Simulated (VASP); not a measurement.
# Pt3Pb (Pm-3m) in VASP: notebook

Pt3Pb is run at these levels: PBEsol; tasks: single point.

All numbers are computed with VASP 6.6.1; they aren't measurements. Logs are shortened: lines on timing, memory, paths and dates and some standing lists are left out, and cuts for length are marked.

### 1 The cell of the first run

The structure is cubic, space group Pm-3m (No. 221). The conventional cell has a = 4.058 Å, b = 4.058 Å, c = 4.058 Å, α = 90.00°, β = 90.00°, γ = 90.00°. Pt (site symmetry 4/mmm) has 8 Pt at 2.87 Å and 4 Pb at 2.87 Å within 3.8 Å. Within 3.8 Å of Pb (site symmetry m-3m) lie 12 Pt at 2.87 Å.

### 2 Single point, PBEsol

Input file INCAR:

```
ALGO = Normal
EDIFF = 1E-6
ENCUT = 500
GGA = PS
GGA_COMPAT = F
ISIF = 2
ISMEAR = 1
LASPH = T
LCHARG = F
LREAL = F
LWAVE = F
NBANDS = 30
NELM = 120
PREC = Accurate
SIGMA = 0.05
```

Input file KPOINTS:

```
k-points
0
Gamma
  6 6 6
```

Input file POSCAR:

```
Pt3Pb
1.0
    4.0580000000      0.0000000000      0.0000000000
    0.0000000000      4.0580000000      0.0000000000
    0.0000000000      0.0000000000      4.0580000000
Pt Pb
3 1
Direct
    0.0000000000      0.5000000000      0.5000000000
    0.5000000000      0.0000000000      0.5000000000
    0.5000000000      0.5000000000      0.0000000000
    0.0000000000      0.0000000000      0.0000000000
```

Potentials or basis: VASP PAW PBE potentials, release 64 (Pt, Pb_d).

Command:

```
cat potpaw_PBE.64/Pt/POTCAR potpaw_PBE.64/Pb_d/POTCAR > POTCAR
mpirun -np 1 vasp_std > vasp.out
```

OUTCAR:

```text
EDIFF = 1E-6
   ENCUT = 500
   GGA = PS
   ISIF = 2
   ISMEAR = 1
   LASPH = T
   LREAL = F
   NELM = 120
   PREC = Accurate

 ion  position               nearest neighbor table
   1  0.000  0.500  0.500-   2 2.87   3 2.87   4 2.87   3 2.87   4 2.87   2 2.87   4 2.87   4 2.87
                             2 2.87   3 2.87   3 2.87   2 2.87
   2  0.500  0.000  0.500-   1 2.87   3 2.87   4 2.87   3 2.87   4 2.87   1 2.87   3 2.87   3 2.87
                             1 2.87   4 2.87   4 2.87   1 2.87
   3  0.500  0.500  0.000-   1 2.87   2 2.87   4 2.87   1 2.87   2 2.87   2 2.87   4 2.87   2 2.87
                             1 2.87   4 2.87   1 2.87   4 2.87
   4  0.000  0.000  0.000-   1 2.87   2 2.87   3 2.87   1 2.87   2 2.87   1 2.87   3 2.87   1 2.87
                             2 2.87   3 2.87   2 2.87   3 2.87

  LATTYP: Found a simple cubic cell.
 ALAT       =     4.0580000000

  Lattice vectors:

 A1 = (   4.0580000000,   0.0000000000,   0.0000000000)
 A2 = (   0.0000000000,   4.0580000000,   0.0000000000)
 A3 = (   0.0000000000,   0.0000000000,   4.0580000000)

Analysis of symmetry for initial positions (statically):
=====================================================================
 Subroutine PRICEL returns:
 Original cell was already a primitive cell.

 Routine SETGRP: Setting up the symmetry group for a
 simple cubic supercell.

 Subroutine GETGRP returns: Found 48 space group operations
 (whereof 48 operations were pure point group operations)
 out of a pool of 48 trial point group operations.

The static configuration has the point symmetry O_h .

Analysis of symmetry for dynamics (positions and initial velocities):
=====================================================================
 Subroutine PRICEL returns:
 Original cell was already a primitive cell.

 Routine SETGRP: Setting up the symmetry group for a
 simple cubic supercell.

 Subroutine GETGRP returns: Found 48 space group operations
 (whereof 48 operations were pure point group operations)
 out of a pool of 48 trial point group operations.

The dynamic configuration has the point symmetry O_h .

 Subroutine INISYM returns: Found 48 space group operations
 (whereof 48 operations are pure point group operations),
 and found     1 'primitive' translations

----------------------------------------------------------------------------------------

                                     Primitive cell

  volume of cell :      66.8246

  direct lattice vectors                    reciprocal lattice vectors
     4.058000000  0.000000000  0.000000000     0.246426811  0.000000000  0.000000000
     0.000000000  4.058000000  0.000000000     0.000000000  0.246426811  0.000000000
     0.000000000  0.000000000  4.058000000     0.000000000  0.000000000  0.246426811

  length of vectors
     4.058000000  4.058000000  4.058000000     0.246426811  0.246426811  0.246426811

  position of ions in fractional coordinates (direct lattice)
     0.000000000  0.500000000  0.500000000
     0.500000000  0.000000000  0.500000000
     0.500000000  0.500000000  0.000000000
     0.000000000  0.000000000  0.000000000

  ion indices of the primitive-cell ions
   primitive index   ion index
                 1           1
                 2           2
                 3           3
                 4           4

----------------------------------------------------------------------------------------

 KPOINTS: k-points

Automatic generation of k-mesh.
 Grid dimensions read from file:
 generate k-points for:    6    6    6

 Generating k-lattice:

  Cartesian coordinates                     Fractional coordinates (reciprocal lattice)
     0.041071135  0.000000000  0.000000000     0.166666667  0.000000000  0.000000000
     0.000000000  0.041071135  0.000000000     0.000000000  0.166666667  0.000000000
     0.000000000  0.000000000  0.041071135     0.000000000  0.000000000  0.166666667

  Length of vectors
     0.041071135  0.041071135  0.041071135

  Shift w.r.t. Gamma in fractional coordinates (k-lattice)
     0.000000000  0.000000000  0.000000000

 Subroutine IBZKPT returns following result:
 ===========================================

 Found     20 irreducible k-points:

 Following reciprocal coordinates:
            Coordinates               Weight
  0.000000  0.000000  0.000000      1.000000
  0.166667  0.000000  0.000000      6.000000
  0.333333  0.000000  0.000000      6.000000
  0.500000  0.000000  0.000000      3.000000
  0.166667  0.166667  0.000000     12.000000
  0.333333  0.166667  0.000000     24.000000
[... 12 lines left out ...]
  0.500000  0.500000  0.333333      6.000000
  0.500000  0.500000  0.500000      1.000000
   k-points           NKPTS =     20   k-points in BZ     NKDIM =     20   number of bands    NBANDS=     30
   number of dos      NEDOS =    301   number of ions     NIONS =      4
   total plane-waves  NPLWV =  27000
   dimension x,y,z NGX =    30 NGY =   30 NGZ =   30
   dimension x,y,z NGXF=    60 NGYF=   60 NGZF=   60
   ions per type =               3   1
   NGX,Y,Z   is equivalent  to a cutoff of  12.29, 12.29, 12.29 a.u.
   NGXF,Y,Z  is equivalent  to a cutoff of  24.58, 24.58, 24.58 a.u.
 SYSTEM =  unknown system
   PREC   = accura    normal or accurate (medium, high low for compatibility)
   ISTART =      0    job   : 0-new  1-cont  2-samecut
   ICHARG =      2    charge: 1-file 2-atom 10-const
   ISPIN  =      1    spin polarized calculation?
   LNONCOLLINEAR =      F non collinear calculations
   LSORBIT =      F    spin-orbit coupling
   LASPH  =      T    aspherical Exc in radial PAW
   ENCUT  =  500.0 eV  36.75 Ry    6.06 a.u.   7.40  7.40  7.40*2*pi/ulx,y,z
   NELM   =    120;   NELMIN=  2; NELMDL= -5     # of ELM steps
   EDIFF  = 0.1E-05   stopping-criterion for ELM
   LREAL  =      F    real-space projection
   EDIFFG = 0.1E-04   stopping-criterion for IOM
   NSW    =      0    number of steps for IOM
   IBRION =     -1    ionic relax: 0-MD 1-quasi-New 2-CG
   NFREE  =      0    steps in history (QN), initial steepest desc. (CG)
   ISIF   =      2    stress and relaxation
   ISYM   =      2    0-nonsym 1-usesym 2-fastsym
   POTIM  = 0.5000    time-step for ionic-motion
   TEBEG  =    0.0;   TEEND  =   0.0 temperature during run
   PSTRESS=    0.0 pullay stress
   NELECT =      44.0000    total number of electrons
   NUPDOWN=      -1.0000    fix difference up-down
   EMIN   =  10.00;   EMAX   =-10.00  energy-range for DOS
   EFERMI =   0.00;   METHOD = LEGACY
   ISMEAR =     1;   SIGMA  =   0.05  broadening in eV -4-tet -1-fermi 0-gaus
   EFERMI_NEDOS =   21; number of points for ismear=-14 and -15
   IALGO  =     38    algorithm
   IMIX   =      4    mixing-type and parameters
     AMIX     =   0.40;   BMIX     =  1.00
     AMIX_MAG =   1.60;   BMIX_MAG =  1.00
  volume/ion in A,a.u.               =      16.71       112.74
  Fermi-wavevector in a.u.,A,eV,Ry     =   1.424231  2.691406 27.598508  2.028433
  Thomas-Fermi vector in A             =   2.544744
   LORBIT       =      0    0 simple, 1 ext, 2 COOP (PROOUT), +10 PAW based schemes
   GGA     = PS    functional components
   LHFCALC =     F    Hartree Fock is set to
   AEXX    =    0.0000 exact exchange contribution
   IVDW    =     0    specifies the selected vdW correction
   LEPSILON=     F    determine dielectric tensor
   LRPA    =     F    only Hartree local field effects (RPA)
 non-spin polarized calculation
 Methfessel and Paxton  Order N= 1 SIGMA  =   0.05
  energy-cutoff  :      500.00
  volume of cell :       66.82
 maximum number of plane-waves:      1743
 NGX is ok and might be reduce to    30
   NGX = 15   NGY = 15   NGZ = 15

 number of electron      43.9999997 magnetization

 Free energy of the ion-electron system (eV)
  ---------------------------------------------------
  ext. energy  EPLUGINS =         0.00000000
  ---------------------------------------------------
  free energy    TOTEN  =       -25.19649364 eV

  energy without entropy =      -25.19675022  energy(sigma->0) =      -25.19657917

 E-fermi :  11.2420     XC(G=0): -13.1384

 val. band max:       11.1945497166   @ k =   0.5000   0.5000   0.3333
 cond. band min:      11.2751765807   @ k =   0.0000   0.0000   0.0000
 fundamental gap:      0.0806268640
 Fermi energy:        11.2420057087

 k-point     1 :       0.0000    0.0000    0.0000
  band No.  band energies     occupation
      1      -6.1113      2.00000
      2      -6.1113      2.00000
      3      -6.0543      2.00000
      4      -6.0543      2.00000
      5      -6.0543      2.00000
      6      -1.2800      2.00000
[... 22 lines left out ...]
     29      19.0042      0.00000
     30      19.0042      0.00000

 k-point     2 :       0.1667    0.0000    0.0000
  band No.  band energies     occupation
      1      -6.0992      2.00000
      2      -6.0813      2.00000
      3      -6.0518      2.00000
      4      -6.0438      2.00000
      5      -6.0438      2.00000
      6      -0.9914      2.00000
[... 22 lines left out ...]
     29      19.0402      0.00000
     30      19.9957      0.00000

 k-point     3 :       0.3333    0.0000    0.0000
  band No.  band energies     occupation
      1      -6.0752      2.00000
      2      -6.0466      2.00000
      3      -6.0226      2.00000
      4      -6.0226      2.00000
      5      -6.0215      2.00000
      6      -0.2028      2.00000
[... 22 lines left out ...]
     29      19.1656      0.00000
     30      19.1978      0.00000

 k-point     4 :       0.5000    0.0000    0.0000
  band No.  band energies     occupation
      1      -6.0631      2.00000
      2      -6.0440      2.00000
      3      -6.0119      2.00000
      4      -6.0119      2.00000
      5      -5.9915      2.00000
      6       0.4685      2.00000
[... 484 lines left out ...]
     29      22.5156      0.00000
     30      22.7891      0.00000

 k-point    19 :       0.5000    0.5000    0.3333
  band No.  band energies     occupation
      1      -6.1021      2.00000
      2      -6.0821      2.00000
      3      -6.0821      2.00000
      4      -5.9595      2.00000
      5      -5.9336      2.00000
      6       0.9442      2.00000
[... 22 lines left out ...]
     29      22.7376      0.00000
     30      23.7757      0.00000

 k-point    20 :       0.5000    0.5000    0.5000
  band No.  band energies     occupation
      1      -6.1050      2.00000
      2      -6.1050      2.00000
      3      -6.1050      2.00000
      4      -5.9393      2.00000
      5      -5.9393      2.00000
      6       0.8442      2.00000
[... 22 lines left out ...]
     29      23.3375      0.00000
     30      23.3375      0.00000

------------------------ aborting loop because EDIFF is reached ----------------------------------------

  FORCE on cell =-STRESS in cart. coord.  units (eV):
  Direction    XX          YY          ZZ          XY          YZ          ZX
  --------------------------------------------------------------------------------------
  -------------------------------------------------------------------------------------
  Total        0.6405367      0.6405367      0.6405367     -0.0000000      0.0000000      0.0000000
  in kB       15.3574265     15.3574265     15.3574265     -0.0000000      0.0000000      0.0000000
  external PRESSURE =      15.3574265 kB  Pullay stress =       0.0000000 kB

 VOLUME and BASIS-vectors are now :
 -----------------------------------------------------------------------------
  energy-cutoff  :      500.00
  volume of cell :       66.82
      direct lattice vectors                 reciprocal lattice vectors
     4.058000000  0.000000000  0.000000000     0.246426811  0.000000000  0.000000000
     0.000000000  4.058000000  0.000000000     0.000000000  0.246426811  0.000000000
     0.000000000  0.000000000  4.058000000     0.000000000  0.000000000  0.246426811

 POSITION                                       TOTAL-FORCE (eV/Angst)
 -----------------------------------------------------------------------------------
      0.00000      2.02900      2.02900         0.000000      0.000000      0.000000
      2.02900      0.00000      2.02900         0.000000      0.000000      0.000000
      2.02900      2.02900      0.00000         0.000000      0.000000      0.000000
      0.00000      0.00000      0.00000         0.000000      0.000000      0.000000
 -----------------------------------------------------------------------------------
    total drift:                                0.000000      0.000000     -0.000000

  FREE ENERGIE OF THE ION-ELECTRON SYSTEM (eV)
  ---------------------------------------------------
  free  energy   TOTEN  =       -25.1964936417 eV

  energy  without entropy=      -25.1967502235  energy(sigma->0) =      -25.19657917
```

Wall time 27 s (1 thread of Intel Xeon Platinum 8259CL at 2.50GHz (Skylake/Cascade Lake), shared host); peak memory 0.18 GiB.

What came out:

```
Free energy            : -25.1965 eV
Pressure               : 1.5 GPa
Band gap on the k mesh : zero (bands 22 and 23 overlap by 0.43 eV)
```

Levels at points of the mesh, in eV from the Fermi level:
| k point | band 18 | band 19 | band 20 | band 21 | band 22 | band 23 | band 24 | band 25 | band 26 | band 27 |
| --- | --- | --- | --- | --- | --- | --- | --- | --- | --- | --- |
| (0.00, 0.00, 0.00) | -1.10 | -1.10 | -1.10 | -0.47 | 0.03 | 0.03 | 0.03 | 1.51 | 6.05 | 6.05 |
| (0.50, 0.00, 0.00) | -2.43 | -2.43 | -2.34 | -1.16 | 0.04 | 1.03 | 4.04 | 4.04 | 5.46 | 5.50 |
| (0.50, 0.50, 0.00) | -2.68 | -2.27 | -2.08 | -1.89 | -1.58 | 0.80 | 0.80 | 4.71 | 6.95 | 7.38 |
| (0.50, 0.50, 0.50) | -2.42 | -1.96 | -1.96 | -0.81 | -0.39 | -0.39 | -0.39 | -0.08 | 3.46 | 3.46 |

Caveat: the PAW data sets were made with another functional, which shifts forces and pressure a little; spin-orbit coupling is left out, which moves the levels of the heavy elements.

### 3 Single point, PBEsol

Input file INCAR:

```
SYSTEM = Pt3Pb
PREC = Accurate
ENCUT = 500
EDIFF = 1E-6
ISMEAR = 1
SIGMA = 0.05
LREAL = .FALSE.
LASPH = .TRUE.
NELM = 120
ALGO = Normal
ISIF = 2
LWAVE = .FALSE.
LCHARG = .FALSE.
GGA = PS
NBANDS = 30
GGA_COMPAT = .FALSE.
```

Input file KPOINTS:

```
Automatic mesh
0
G
  6 6 6
  0 0 0
```

POSCAR is that of step 2.

Potentials or basis: VASP PAW PBE potentials, release 64 (Pt, Pb_d).

Command:

```
cat potpaw_PBE.64/Pt/POTCAR potpaw_PBE.64/Pb_d/POTCAR > POTCAR
mpirun -np 1 vasp_std > vasp.out
```

Wall time 28 s (1 thread of Intel Xeon Platinum 8259CL at 2.50GHz (Skylake/Cascade Lake), shared host); peak memory 0.18 GiB.

The run converged. Its results:

| Item | Value |
| --- | --- |
| Free energy | -25.1965 eV |
| Pressure | 1.5 GPa |
| Band gap on the k mesh | zero (bands 22 and 23 overlap by 0.43 eV) |

Levels at points of the mesh, in eV from the Fermi level:
```csv
k point,band 19,band 20,band 21,band 22,band 23,band 24,band 25,band 26
"(0.00, 0.00, 0.00)",-1.10,-1.10,-0.47,0.03,0.03,0.03,1.51,6.05
"(0.50, 0.00, 0.00)",-2.43,-2.34,-1.16,0.04,1.03,4.04,4.04,5.46
"(0.50, 0.50, 0.00)",-2.27,-2.08,-1.89,-1.58,0.80,0.80,4.71,6.95
"(0.50, 0.50, 0.50)",-1.96,-1.96,-0.81,-0.39,-0.39,-0.39,-0.08,3.46
```

Caveat: the PAW data sets were made with another functional, which shifts forces and pressure a little; spin-orbit coupling is left out, which moves the levels of the heavy elements.

The gap in the log of VASP goes by the Fermi energy; the results here count the filled bands.